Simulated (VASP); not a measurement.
# ReB2 (P6_3/mmc) in VASP: notebook

The runs below take ReB2 through single point, with PBEsol.

Program: VASP 6.6.1. These are calculated values, not measurements. Logs are shortened: lines on timing, memory, paths and dates and some standing lists are left out, and cuts for length are marked.

**1. The cell of the first run**

It takes space group P6_3/mmc (No. 194, hexagonal). The conventional cell has a = 2.924 Å, b = 2.924 Å, c = 7.540 Å, α = 90.00°, β = 90.00°, γ = 120.00°. Re (site symmetry -6m2) has 8 B at 2.25 to 2.27 Å and 6 Re at 2.92 Å within 3.0 Å. Within 2.4 Å of B (site symmetry 3m) lie 3 B at 1.84 Å and 4 Re at 2.25 to 2.27 Å.

**2. Single point, PBEsol**

The input, INCAR:

```
SYSTEM = ReB2
  ALGO = Normal
  EDIFF = 1E-6
  ENCUT = 520
  GGA = PS
  ISIF = 2
  ISMEAR = -1
  LASPH = .True.
  LCHARG = .False.
  LREAL = .False.
  LWAVE = .False.
  NBANDS = 22
  NELM = 60
  PREC = Accurate
  SIGMA = 0.15
```

The input, KPOINTS:

```
k-points
0
Gamma
  11 11 4
  0 0 0
```

The input, POSCAR:

```
ReB2
1.0
    2.9239680291      0.0000000000      0.0000000000
   -1.4619840145      2.5322309248      0.0000000000
    0.0000000000      0.0000000000      7.5398044556
Re B
2 4
Direct
    0.3333333333      0.6666666667      0.2500000000
    0.6666666667      0.3333333333      0.7500000000
    0.3333333333      0.6666666667      0.5480000000
    0.6666666667      0.3333333333      0.0480000000
    0.3333333333      0.6666666667      0.9520000000
    0.6666666667      0.3333333333      0.4520000000
```

Potentials or basis: VASP PAW PBE potentials, release 64 (Re, B).

Started as:

```console
> cat potpaw_PBE.64/Re/POTCAR potpaw_PBE.64/B/POTCAR > POTCAR
> mpirun -np 1 vasp_std > vasp.out
```

OUTCAR:

```text
SYSTEM = ReB2
   EDIFF = 1E-6
   ENCUT = 520
   GGA = PS
   ISIF = 2
   ISMEAR = -1
   LASPH = .True.
   LREAL = .False.
   NELM = 60
   PREC = Accurate

 ion  position               nearest neighbor table
   1  0.333  0.667  0.250-   3 2.25   5 2.25   4 2.27   6 2.27   4 2.27   6 2.27   4 2.27   6 2.27

   2  0.667  0.333  0.750-   4 2.25   6 2.25   3 2.27   5 2.27   5 2.27   3 2.27   3 2.27   5 2.27

   3  0.333  0.667  0.548-   6 1.84   6 1.84   6 1.84   1 2.25   2 2.27   2 2.27   2 2.27
   4  0.667  0.333  0.048-   5 1.84   5 1.84   5 1.84   2 2.25   1 2.27   1 2.27   1 2.27
   5  0.333  0.667  0.952-   4 1.84   4 1.84   4 1.84   1 2.25   2 2.27   2 2.27   2 2.27
   6  0.667  0.333  0.452-   3 1.84   3 1.84   3 1.84   2 2.25   1 2.27   1 2.27   1 2.27

  LATTYP: Found a hexagonal cell.
 ALAT       =     2.9239680291
 C/A-ratio  =     2.5786206896

  Lattice vectors:

 A1 = (   2.9239680291,   0.0000000000,   0.0000000000)
 A2 = (  -1.4619840145,   2.5322309248,   0.0000000000)
 A3 = (   0.0000000000,   0.0000000000,   7.5398044556)

Analysis of symmetry for initial positions (statically):
=====================================================================
 Subroutine PRICEL returns:
 Original cell was already a primitive cell.

 Routine SETGRP: Setting up the symmetry group for a
 hexagonal supercell.

 Subroutine GETGRP returns: Found 24 space group operations
 (whereof 12 operations were pure point group operations)
 out of a pool of 24 trial point group operations.

The static configuration has the point symmetry D_3d.
 The point group associated with its full space group is D_6h.

Analysis of symmetry for dynamics (positions and initial velocities):
=====================================================================
 Subroutine PRICEL returns:
 Original cell was already a primitive cell.

 Routine SETGRP: Setting up the symmetry group for a
 hexagonal supercell.

 Subroutine GETGRP returns: Found 24 space group operations
 (whereof 12 operations were pure point group operations)
 out of a pool of 24 trial point group operations.

The dynamic configuration has the point symmetry D_3d.
 The point group associated with its full space group is D_6h.

 Subroutine INISYM returns: Found 24 space group operations
 (whereof 12 operations are pure point group operations),
 and found     1 'primitive' translations

----------------------------------------------------------------------------------------

                                     Primitive cell

  volume of cell :      55.8259

  direct lattice vectors                    reciprocal lattice vectors
     2.923968029  0.000000000  0.000000000     0.342001003  0.197454346  0.000000000
    -1.461984015  2.532230925  0.000000000     0.000000000  0.394908691  0.000000000
     0.000000000  0.000000000  7.539804456     0.000000000  0.000000000  0.132629434

  length of vectors
     2.923968029  2.923968316  7.539804456     0.394908730  0.394908691  0.132629434

  position of ions in fractional coordinates (direct lattice)
     0.333333333  0.666666667  0.250000000
     0.666666667  0.333333333  0.750000000
     0.333333333  0.666666667  0.548000000
     0.666666667  0.333333333  0.048000000
     0.333333333  0.666666667  0.952000000
     0.666666667  0.333333333  0.452000000

  ion indices of the primitive-cell ions
   primitive index   ion index
                 1           1
                 2           2
                 3           3
                 4           4
                 5           5
                 6           6

----------------------------------------------------------------------------------------

 KPOINTS: k-points

Automatic generation of k-mesh.
 Grid dimensions read from file:
 generate k-points for:   11   11    4

 Generating k-lattice:

  Cartesian coordinates                     Fractional coordinates (reciprocal lattice)
     0.031091000  0.017950395  0.000000000     0.090909091  0.000000000  0.000000000
     0.000000000  0.035900790  0.000000000     0.000000000  0.090909091  0.000000000
     0.000000000  0.000000000  0.033157359     0.000000000  0.000000000  0.250000000

  Length of vectors
     0.035900794  0.035900790  0.033157359

  Shift w.r.t. Gamma in fractional coordinates (k-lattice)
     0.000000000  0.000000000  0.000000000

 Subroutine IBZKPT returns following result:
 ===========================================

 Found     48 irreducible k-points:

 Following reciprocal coordinates:
            Coordinates               Weight
  0.000000  0.000000  0.000000      1.000000
  0.090909  0.000000  0.000000      6.000000
  0.181818  0.000000  0.000000      6.000000
  0.272727  0.000000  0.000000      6.000000
  0.363636  0.000000  0.000000      6.000000
  0.454545  0.000000  0.000000      6.000000
[... 16 lines left out ...]
  0.090909  0.090909  0.250000     12.000000
  0.181818  0.090909  0.250000     24.000000
 [... further k-points ...]
[... 33 lines left out ...]
   ISMEAR =    -1;   SIGMA  =   0.15  broadening in eV -4-tet -1-fermi 0-gaus
   EFERMI_NEDOS =   21; number of points for ismear=-14 and -15
   IALGO  =     38    algorithm
   IMIX   =      4    mixing-type and parameters
     AMIX     =   0.40;   BMIX     =  1.00
     AMIX_MAG =   1.60;   BMIX_MAG =  1.00
  volume/ion in A,a.u.               =       9.30        62.79
  Fermi-wavevector in a.u.,A,eV,Ry     =   1.268978  2.398020 21.909517  1.610304
  Thomas-Fermi vector in A             =   2.402043
   LORBIT       =      0    0 simple, 1 ext, 2 COOP (PROOUT), +10 PAW based schemes
   GGA     = PS    functional components
   LHFCALC =     F    Hartree Fock is set to
   AEXX    =    0.0000 exact exchange contribution
   IVDW    =     0    specifies the selected vdW correction
   LEPSILON=     F    determine dielectric tensor
   LRPA    =     F    only Hartree local field effects (RPA)
 non-spin polarized calculation
  energy-cutoff  :      520.00
  volume of cell :       55.83
 maximum number of plane-waves:      1553
 NGX is ok and might be reduce to    24
   NGX = 11   NGY = 11   NGZ = 29

 number of electron      25.9999999 magnetization

 Free energy of the ion-electron system (eV)
  ---------------------------------------------------
  ext. energy  EPLUGINS =         0.00000000
  ---------------------------------------------------
  free energy    TOTEN  =       -57.59232115 eV

  energy without entropy =      -57.49240662  energy(sigma->0) =      -57.54236389

 E-fermi :   7.6528     XC(G=0): -13.0926

 val. band max:        7.6259069159   @ k =   0.3636   0.0909   0.2500
 cond. band min:       7.6903442018   @ k =   0.4545   0.0909   0.2500
 fundamental gap:      0.0644372860
 Fermi energy:         7.6527919613

 k-point     1 :       0.0000    0.0000    0.0000
  band No.  band energies     occupation
      1      -6.3299      2.00000
      2      -4.1970      2.00000
      3      -2.1699      2.00000
      4       0.8574      2.00000
      5       4.1223      2.00000
      6       4.1973      2.00000
[... 14 lines left out ...]
     21      14.3087      0.00000
     22      14.3087      0.00000

 k-point     2 :       0.0909    0.0000    0.0000
  band No.  band energies     occupation
      1      -6.1528      2.00000
      2      -4.0934      2.00000
      3      -1.9120      2.00000
      4       1.0772      2.00000
      5       3.7539      2.00000
      6       4.0169      2.00000
[... 14 lines left out ...]
     21      14.2622      0.00000
     22      14.8173      0.00000

 k-point     3 :       0.1818    0.0000    0.0000
  band No.  band energies     occupation
      1      -5.6380      2.00000
      2      -3.7838      2.00000
      3      -1.2026      2.00000
      4       1.6361      2.00000
      5       2.8213      2.00000
      6       3.3993      2.00000
[... 14 lines left out ...]
     21      14.1565      0.00000
     22      16.1383      0.00000
[... 476 lines left out ...]
 k-point    23 :       0.0909    0.0909    0.2500
  band No.  band energies     occupation
      1      -5.6231      2.00000
      2      -4.3598      2.00000
      3      -0.8211      2.00000
      4       1.1048      2.00000
      5       3.4129      2.00000
      6       3.7698      2.00000
[... 14 lines left out ...]
     21      14.7182      0.00000
     22      15.7618      0.00000

 k-point    24 :       0.1818    0.0909    0.2500
  band No.  band energies     occupation
      1      -4.9757      2.00000
      2      -3.8564      2.00000
      3      -0.0906      2.00000
      4       1.4943      2.00000
      5       2.8429      2.00000
      6       2.9846      2.00000
[... 14 lines left out ...]
     21      15.0817      0.00000
     22      16.4978      0.00000

 [... further k-points ...]

------------------------ aborting loop because EDIFF is reached ----------------------------------------

  FORCE on cell =-STRESS in cart. coord.  units (eV):
  Direction    XX          YY          ZZ          XY          YZ          ZX
  --------------------------------------------------------------------------------------
  -------------------------------------------------------------------------------------
  Total       -3.2418049     -3.2418058     -4.1514602     -0.0000000      0.0000000      0.0000000
  in kB      -93.0382327    -93.0382571   -119.1448970     -0.0000000      0.0000000      0.0000000
  external PRESSURE =    -101.7404623 kB  Pullay stress =       0.0000000 kB

 VOLUME and BASIS-vectors are now :
 -----------------------------------------------------------------------------
  energy-cutoff  :      520.00
  volume of cell :       55.83
      direct lattice vectors                 reciprocal lattice vectors
     2.923968029  0.000000000  0.000000000     0.342001003  0.197454346  0.000000000
    -1.461984015  2.532230925  0.000000000     0.000000000  0.394908691  0.000000000
     0.000000000  0.000000000  7.539804456     0.000000000  0.000000000  0.132629434

 POSITION                                       TOTAL-FORCE (eV/Angst)
 -----------------------------------------------------------------------------------
     -0.00000      1.68815      1.88495         0.000000      0.000000     -0.000000
      1.46198      0.84408      5.65485        -0.000000     -0.000000     -0.000000
     -0.00000      1.68815      4.13181         0.000000      0.000000      0.011257
      1.46198      0.84408      0.36191        -0.000000     -0.000000      0.011257
     -0.00000      1.68815      7.17789         0.000000      0.000000     -0.011257
      1.46198      0.84408      3.40799        -0.000000     -0.000000     -0.011257
 -----------------------------------------------------------------------------------
    total drift:                               -0.000000      0.000000     -0.000000

  FREE ENERGIE OF THE ION-ELECTRON SYSTEM (eV)
  ---------------------------------------------------
  free  energy   TOTEN  =       -57.5923211517 eV

  energy  without entropy=      -57.4924066250  energy(sigma->0) =      -57.54236389
```

Run time: 58 s. Hardware: 1 thread of Intel Xeon Platinum 8259CL at 2.50GHz (Skylake/Cascade Lake), shared host; peak memory 0.21 GiB.

Results:

```yaml
Free_energy: -57.5923 eV
Pressure: -10.2 GPa
Largest_force: 0.011 eV/Å
Band_gap_on_the_k_mesh: zero (bands 13 and 14 overlap by 2.76 eV)
```

Forces on the atoms (eV/Å):
```
Re   0.000  0.000  0.000
Re   0.000  0.000  0.000
B    0.000  0.000  0.011
B    0.000  0.000  0.011
B    0.000  0.000 -0.011
B    0.000  0.000 -0.011
```

Levels at points of the mesh, in eV from the Fermi level:
```csv
k point,band 11,band 12,band 13,band 14,band 15,band 16
"(0.00, 0.00, 0.00)",-2.07,-2.07,0.16,0.16,2.37,2.37
"(0.00, 0.00, 0.50)",-0.99,-0.99,-0.99,-0.99,3.71,3.71
```

Caveat: the cell stands under tension; the PAW data sets were made with another functional, which shifts forces and pressure a little; spin-orbit coupling is left out, which moves the levels of the heavy elements.

**3. Single point, PBEsol**

This run uses another cell than the first one, of 9.53 Å³/atom.

The input, INCAR:

```
SYSTEM = ReB2
ALGO = Normal
EDIFF = 1E-6
ENCUT = 520
GGA = PS
ISIF = 2
ISMEAR = -1
LASPH = .TRUE.
LCHARG = .FALSE.
LREAL = .FALSE.
LWAVE = .FALSE.
NBANDS = 22
NELM = 80
PREC = Accurate
SIGMA = 0.15
```

The input, KPOINTS:

```
k-points
0
G
  11 11 4
  0 0 0
```

POSCAR, as its differences from that of step 2:

```diff
@@ -2,5 +2,5 @@
 1.0
-    2.9239680291      0.0000000000      0.0000000000
-   -1.4619840145      2.5322309248      0.0000000000
-    0.0000000000      0.0000000000      7.5398044556
+    2.9475494348      0.0000000000      0.0000000000
+   -1.4737747174      2.5526530238      0.0000000000
+    0.0000000000      0.0000000000      7.6006119563
 Re B
```

Potentials or basis: VASP PAW PBE potentials, release 64 (Re, B).

Started as:

```console
> cat potpaw_PBE.64/Re/POTCAR potpaw_PBE.64/B/POTCAR > POTCAR
> mpirun -np 1 vasp_std > vasp.out
```

Wall time 56 s (1 thread of Intel Xeon Platinum 8259CL at 2.50GHz (Skylake/Cascade Lake), shared host); peak memory 0.21 GiB.

It converged, with:

- Free energy: -57.4747 eV
- Pressure: -17.6 GPa
- Largest force: 0.010 eV/Å
- Band gap on the k mesh: zero (bands 13 and 14 overlap by 2.68 eV)

Forces on the atoms (eV/Å):
```
Re   0.000  0.000  0.000
Re   0.000  0.000  0.000
B    0.000  0.000  0.010
B    0.000  0.000  0.010
B    0.000  0.000 -0.010
B    0.000  0.000 -0.010
```

Stress tensor (GPa, compression positive):
```
-15.81   0.00   0.00
  0.00 -15.81   0.00
  0.00   0.00 -21.03
```

Levels at points of the mesh, in eV from the Fermi level:
| k point | band 9 | band 10 | band 11 | band 12 | band 13 | band 14 | band 15 | band 16 | band 17 | band 18 |
| --- | --- | --- | --- | --- | --- | --- | --- | --- | --- | --- |
| (0.00, 0.00, 0.00) | -2.20 | -2.20 | -2.01 | -2.01 | 0.14 | 0.14 | 2.33 | 2.33 | 3.92 | 4.81 |
| (0.00, 0.00, 0.50) | -2.51 | -2.51 | -0.96 | -0.96 | -0.96 | -0.96 | 3.62 | 3.62 | 3.62 | 3.62 |

Caveat: the stress differs along the axes, from -21 to -16 GPa; the PAW data sets were made with another functional, which shifts forces and pressure a little; spin-orbit coupling is left out, which moves the levels of the heavy elements.

**4. Single point, PBEsol**

This run uses another cell than the first one, of 9.76 Å³/atom.

The input, INCAR:

```
PREC = Accurate
ENCUT = 520
EDIFF = 1E-6
ISMEAR = -1
SIGMA = 0.15
LREAL = F
LASPH = T
NELM = 80
ALGO = Normal
ISIF = 2
LWAVE = F
LCHARG = F
GGA = PS
NBANDS = 22
```

The input, KPOINTS:

```
regular mesh
0
Gamma
  11 11 4
```

POSCAR, as its differences from that of step 3:

```diff
@@ -2,5 +2,5 @@
 1.0
-    2.9475494348      0.0000000000      0.0000000000
-   -1.4737747174      2.5526530238      0.0000000000
-    0.0000000000      0.0000000000      7.6006119563
+    2.9707594411      0.0000000000      0.0000000000
+   -1.4853797205      2.5727534815      0.0000000000
+    0.0000000000      0.0000000000      7.6604617587
 Re B
```

Started as:

```console
> cat potpaw_PBE.64/Re/POTCAR potpaw_PBE.64/B/POTCAR > POTCAR
> mpirun -np 1 vasp_std > vasp.out
```

Run time: 56 s. Hardware: 1 thread of Intel Xeon Platinum 8259CL at 2.50GHz (Skylake/Cascade Lake), shared host; peak memory 0.21 GiB.

The run converged. Its results:

- Free energy: -57.2982 eV
- Pressure: -24.0 GPa
- Largest force: 0.007 eV/Å
- Band gap on the k mesh: zero (bands 13 and 14 overlap by 2.60 eV)

Forces on the atoms (eV/Å):
```
Re   0.000  0.000  0.000
Re   0.000  0.000  0.000
B    0.000  0.000  0.007
B    0.000  0.000  0.007
B    0.000  0.000 -0.007
B    0.000  0.000 -0.007
```

Stress tensor (GPa, compression positive):
```
-21.53   0.00   0.00
  0.00 -21.53   0.00
  0.00   0.00 -29.06
```

Levels at points of the mesh, in eV from the Fermi level:
```tsv
k point	band 9	band 10	band 11	band 12	band 13	band 14	band 15	band 16	band 17	band 18
(0.00, 0.00, 0.00)	-2.13	-2.13	-1.96	-1.96	0.12	0.12	2.29	2.29	3.90	4.69
(0.00, 0.00, 0.50)	-2.44	-2.44	-0.94	-0.94	-0.94	-0.94	3.54	3.54	3.54	3.54
```

Caveat: the stress differs along the axes, from -29 to -22 GPa; the PAW data sets were made with another functional, which shifts forces and pressure a little; spin-orbit coupling is left out, which moves the levels of the heavy elements.

**5. Single point, PBEsol**

This run uses another cell than the first one, of 9.99 Å³/atom.

The input, INCAR:

```
ALGO = Normal ; EDIFF = 1E-6
ENCUT = 520 ; GGA = PS
ISIF = 2 ; ISMEAR = -1
LASPH = T ; LCHARG = F
LREAL = F ; LWAVE = F
NBANDS = 22 ; NELM = 80
PREC = Accurate ; SIGMA = 0.15
```

The input, KPOINTS:

```
k-points
0
Gamma
  11 11 4
```

POSCAR, as its differences from that of step 4:

```diff
@@ -2,5 +2,5 @@
 1.0
-    2.9707594411      0.0000000000      0.0000000000
-   -1.4853797205      2.5727534815      0.0000000000
-    0.0000000000      0.0000000000      7.6604617587
+    2.9936123348      0.0000000000      0.0000000000
+   -1.4968061674      2.5925446707      0.0000000000
+    0.0000000000      0.0000000000      7.7193907034
 Re B
```

Started as:

```console
> cat potpaw_PBE.64/Re/POTCAR potpaw_PBE.64/B/POTCAR > POTCAR
> mpirun -np 1 vasp_std > vasp.out
```

It took 53 s on 1 thread of Intel Xeon Platinum 8259CL at 2.50GHz (Skylake/Cascade Lake), shared host; peak memory 0.21 GiB.

It converged, with:

| Property | Result |
| --- | --- |
| Free energy | -57.0700 eV |
| Pressure | -29.7 GPa |
| Band gap on the k mesh | zero (bands 13 and 14 overlap by 2.52 eV) |

Stress tensor (GPa, compression positive):
```
-26.53   0.00   0.00
  0.00 -26.53   0.00
  0.00   0.00 -36.11
```

Levels at points of the mesh, in eV from the Fermi level:
```csv
k point,band 10,band 11,band 12,band 13,band 14,band 15,band 16,band 17
"(0.00, 0.00, 0.00)",-2.07,-1.91,-1.91,0.11,0.11,2.25,2.25,3.87
"(0.00, 0.00, 0.50)",-2.37,-0.92,-0.92,-0.92,-0.92,3.47,3.47,3.47
```

Caveat: the stress differs along the axes, from -36 to -27 GPa; the PAW data sets were made with another functional, which shifts forces and pressure a little; spin-orbit coupling is left out, which moves the levels of the heavy elements.

**6. Overview**

```tsv
cell	gap on the mesh (eV)	pressure (GPa)	largest force (eV/Å)
a = 2.924, b = 2.924, c = 7.540 Å, angles 90.0, 90.0, 120.0°, 6 atoms	none	-10.2	0.01
a = 2.948, b = 2.948, c = 7.601 Å, angles 90.0, 90.0, 120.0°, 6 atoms	none	-17.6	0.01
a = 2.971, b = 2.971, c = 7.660 Å, angles 90.0, 90.0, 120.0°, 6 atoms	none	-24.0	0.01
a = 2.994, b = 2.994, c = 7.719 Å, angles 90.0, 90.0, 120.0°, 6 atoms	none	-29.7	-
```

Alike in all rows: task single point; level PBEsol; potentials or basis VASP PAW PBE potentials, release 64 (Re, B); no spin polarisation; k mesh 11 × 11 × 4; cutoff (eV) 520; smearing fermi-dirac 0.15 eV.

Caveats: the PAW data sets were made with another functional, which shifts forces and pressure a little; spin-orbit coupling is left out, which moves the levels of the heavy elements; the cell stands under tension (at least some runs); the stress differs along the axes, from -21 to -16 GPa (at least some runs); the stress differs along the axes, from -29 to -22 GPa (at least some runs); the stress differs along the axes, from -36 to -27 GPa (at least some runs).

Total energies depend on the potentials used, so only differences within one code and one set of settings carry meaning.

The gap in the log of VASP goes by the Fermi energy; the results here count the filled bands.